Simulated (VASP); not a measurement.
# KVF3 (Pm-3m) in VASP: a series of runs, part 2 of 2

VASP 6.6.1. The steps go on from the part before.

## (3) Single point, r2SCAN, collinear spin, ferromagnetic start (14.90 Å³/atom)

This run uses another cell than the first one, of 14.90 Å³/atom.

File POSCAR:

```
KVF3
1.0
    4.2080586059      0.0000000000      0.0000000000
    0.0000000000      4.2080586059      0.0000000000
    0.0000000000      0.0000000000      4.2080586059
K V F
1 1 3
Direct
    0.0000000000      0.0000000000      0.0000000000
    0.5000000000      0.5000000000      0.5000000000
    0.5000000000      0.5000000000      0.0000000000
    0.0000000000      0.5000000000      0.5000000000
    0.5000000000      0.0000000000      0.5000000000
```

File INCAR.step1:

```
SYSTEM = KVF3
  PREC = Accurate
  ENCUT = 520
  ISMEAR = 0
  SIGMA = 0.02
  LREAL = .False.
  LASPH = .True.
  NELM = 150
  ISPIN = 2
  MAGMOM = 0 2.48 0 0 0
  LMAXMIX = 4
  NBANDS = 34
  GGA = PE
  ALGO = Normal
  EDIFF = 1E-4
  LWAVE = .True.
  LCHARG = .False.
```

File INCAR.step2:

```
SYSTEM = KVF3
  PREC = Accurate
  ENCUT = 520
  EDIFF = 1E-7
  ISMEAR = 0
  SIGMA = 0.02
  LREAL = .False.
  LASPH = .True.
  NELM = 150
  ALGO = Normal
  ISIF = 2
  LWAVE = .False.
  LCHARG = .True.
  ISPIN = 2
  MAGMOM = 0 2.48 0 0 0
  LORBIT = 11
  LMAXMIX = 4
  METAGGA = R2SCAN
  LMIXTAU = .True.
  LELF = .True.
  LVHAR = .True.
  NBANDS = 34
  ISTART = 1
```

File KPOINTS:

```
regular mesh
0
Gamma
  8 8 8
  0 0 0
```

Potentials or basis: VASP PAW PBE potentials, release 64 (K_sv, V_sv, F).

The run is started by

```
> cat potpaw_PBE.64/K_sv/POTCAR potpaw_PBE.64/V_sv/POTCAR potpaw_PBE.64/F/POTCAR > POTCAR
> cp INCAR.step1 INCAR
> mpirun -np 1 vasp_std > vasp.out
> cp INCAR.step2 INCAR
> mpirun -np 1 vasp_std > vasp.out
```

OUTCAR:

```text
SYSTEM = KVF3
   PREC = Accurate
   ENCUT = 520
   EDIFF = 1E-7
   ISMEAR = 0
   LREAL = .False.
   LASPH = .True.
   NELM = 150
   ISIF = 2
   ISPIN = 2
   LORBIT = 11
   METAGGA = R2SCAN
   ISTART = 1

 ion  position               nearest neighbor table
   1  0.000  0.000  0.000-
   2  0.500  0.500  0.500-   3 2.10   4 2.10   5 2.10   3 2.10   5 2.10   4 2.10
   3  0.500  0.500  0.000-   2 2.10   2 2.10
   4  0.000  0.500  0.500-   2 2.10   2 2.10
   5  0.500  0.000  0.500-   2 2.10   2 2.10

  LATTYP: Found a simple cubic cell.
 ALAT       =     4.2080586059

  Lattice vectors:

 A1 = (   4.2080586059,   0.0000000000,   0.0000000000)
 A2 = (   0.0000000000,   4.2080586059,   0.0000000000)
 A3 = (   0.0000000000,   0.0000000000,   4.2080586059)

Analysis of symmetry for initial positions (statically):
=====================================================================
 Subroutine PRICEL returns:
 Original cell was already a primitive cell.

 Routine SETGRP: Setting up the symmetry group for a
 simple cubic supercell.
[... 1938 lines left out ...]
  -------------------------------------------------------------------------------------
  Total       -1.7528894     -1.7528894     -1.7528894      0.0000000     -0.0000000      0.0000000
  in kB      -37.6894462    -37.6894462    -37.6894462      0.0000000     -0.0000000      0.0000000
  external PRESSURE =     -37.6894462 kB  Pullay stress =       0.0000000 kB

 VOLUME and BASIS-vectors are now :
 -----------------------------------------------------------------------------
  energy-cutoff  :      520.00
  volume of cell :       74.52
      direct lattice vectors                 reciprocal lattice vectors
     4.208058606  0.000000000  0.000000000     0.237639276  0.000000000  0.000000000
     0.000000000  4.208058606  0.000000000     0.000000000  0.237639276  0.000000000
     0.000000000  0.000000000  4.208058606     0.000000000  0.000000000  0.237639276

 POSITION                                       TOTAL-FORCE (eV/Angst)
 -----------------------------------------------------------------------------------
      0.00000      0.00000      0.00000         0.000000      0.000000      0.000000
      2.10403      2.10403      2.10403         0.000000      0.000000      0.000000
      2.10403      2.10403      0.00000         0.000000      0.000000      0.000000
      0.00000      2.10403      2.10403         0.000000      0.000000      0.000000
      2.10403      0.00000      2.10403         0.000000      0.000000      0.000000
 -----------------------------------------------------------------------------------
    total drift:                                0.000000     -0.000000     -0.000000

  FREE ENERGIE OF THE ION-ELECTRON SYSTEM (eV)
  ---------------------------------------------------
  free  energy   TOTEN  =       -44.8058989153 eV

  energy  without entropy=      -44.8058989153  energy(sigma->0) =      -44.80589892

 total charge

# of ion       s       p       d       tot
------------------------------------------
    1        1.953   5.674   0.017   7.644
    2        2.113   6.098   3.091  11.302
    3        1.733   4.399   0.000   6.132
    4        1.733   4.399   0.000   6.132
    5        1.733   4.399   0.000   6.132
--------------------------------------------------
tot          9.265  24.968   3.108  37.341

 magnetization (x)

# of ion       s       p       d       tot
------------------------------------------
    1       -0.000  -0.000   0.001   0.001
    2        0.013   0.011   2.677   2.701
    3        0.000   0.022   0.000   0.022
    4        0.000   0.022   0.000   0.022
    5        0.000   0.022   0.000   0.022
--------------------------------------------------
tot          0.014   0.076   2.679   2.768
```

OUTCAR.step1:

```text
SYSTEM = KVF3
   PREC = Accurate
   ENCUT = 520
   ISMEAR = 0
   LREAL = .False.
   LASPH = .True.
   NELM = 150
[... 1983 lines left out ...]
      2.10403      2.10403      0.00000         0.000000      0.000000      0.000000
      0.00000      2.10403      2.10403         0.000000      0.000000      0.000000
      2.10403      0.00000      2.10403         0.000000      0.000000      0.000000
 -----------------------------------------------------------------------------------
    total drift:                                0.000000     -0.000000     -0.000000

  FREE ENERGIE OF THE ION-ELECTRON SYSTEM (eV)
  ---------------------------------------------------
  free  energy   TOTEN  =       -28.6632480758 eV

  energy  without entropy=      -28.6632480758  energy(sigma->0) =      -28.66324808
```

OSZICAR.step1:

```text
N       E                     dE             d eps       ncg     rms          rms(c)
DAV:   1     0.464316703349E+03    0.46432E+03   -0.23938E+04  4768   0.129E+03
DAV:   2    -0.436686361991E+01   -0.46868E+03   -0.45056E+03  5272   0.397E+02
DAV:   3    -0.301969438027E+02   -0.25830E+02   -0.25530E+02  5766   0.989E+01
DAV:   4    -0.308397022598E+02   -0.64276E+00   -0.63832E+00  7356   0.128E+01
DAV:   5    -0.308440337593E+02   -0.43315E-02   -0.43298E-02  5732   0.105E+00    0.151E+01
DAV:   6    -0.285923809849E+02    0.22517E+01   -0.11589E+01  5320   0.241E+01    0.743E+00
DAV:   7    -0.286488916017E+02   -0.56511E-01   -0.93814E-01  5366   0.780E+00    0.572E+00
DAV:   8    -0.286510326115E+02   -0.21410E-02   -0.15441E-01  5798   0.267E+00    0.276E+00
DAV:   9    -0.286579385184E+02   -0.69059E-02   -0.32911E-02  5656   0.141E+00    0.812E-01
DAV:  10    -0.286628399375E+02   -0.49014E-02   -0.69629E-03  5972   0.522E-01    0.187E-01
DAV:  11    -0.286630075923E+02   -0.16765E-03   -0.38508E-04  5084   0.142E-01    0.884E-02
DAV:  12    -0.286631882656E+02   -0.18067E-03   -0.19304E-04  4492   0.999E-02    0.533E-02
DAV:  13    -0.286632480758E+02   -0.59810E-04   -0.74246E-05  3718   0.574E-02
   1 F= -.28663248E+02 E0= -.28663248E+02  d E =-.773537E-26  mag=     3.0000
```

Wall time 12 min (1 thread of Oxide Virtual Turin-like, shared host); peak memory 0.27 GiB.

Results:

```
Free energy                                           : -44.8059 eV
Pressure                                              : -3.8 GPa
Band gap on the k mesh                                : 1.59 eV (least direct gap 2.35 eV)
Net moment                                            : 3.00 μB per cell
Site moments                                          : K +0.00; V +2.70; F +0.02 μB
Valence electrons inside the program's atomic spheres : K 7.64; V 11.30; F 6.13
```

Caveat: the cell stands under tension; the PAW data sets were made with another functional, which shifts forces and pressure a little. r2SCAN opens gaps a little over a GGA but as a rule still falls short of measured ones.
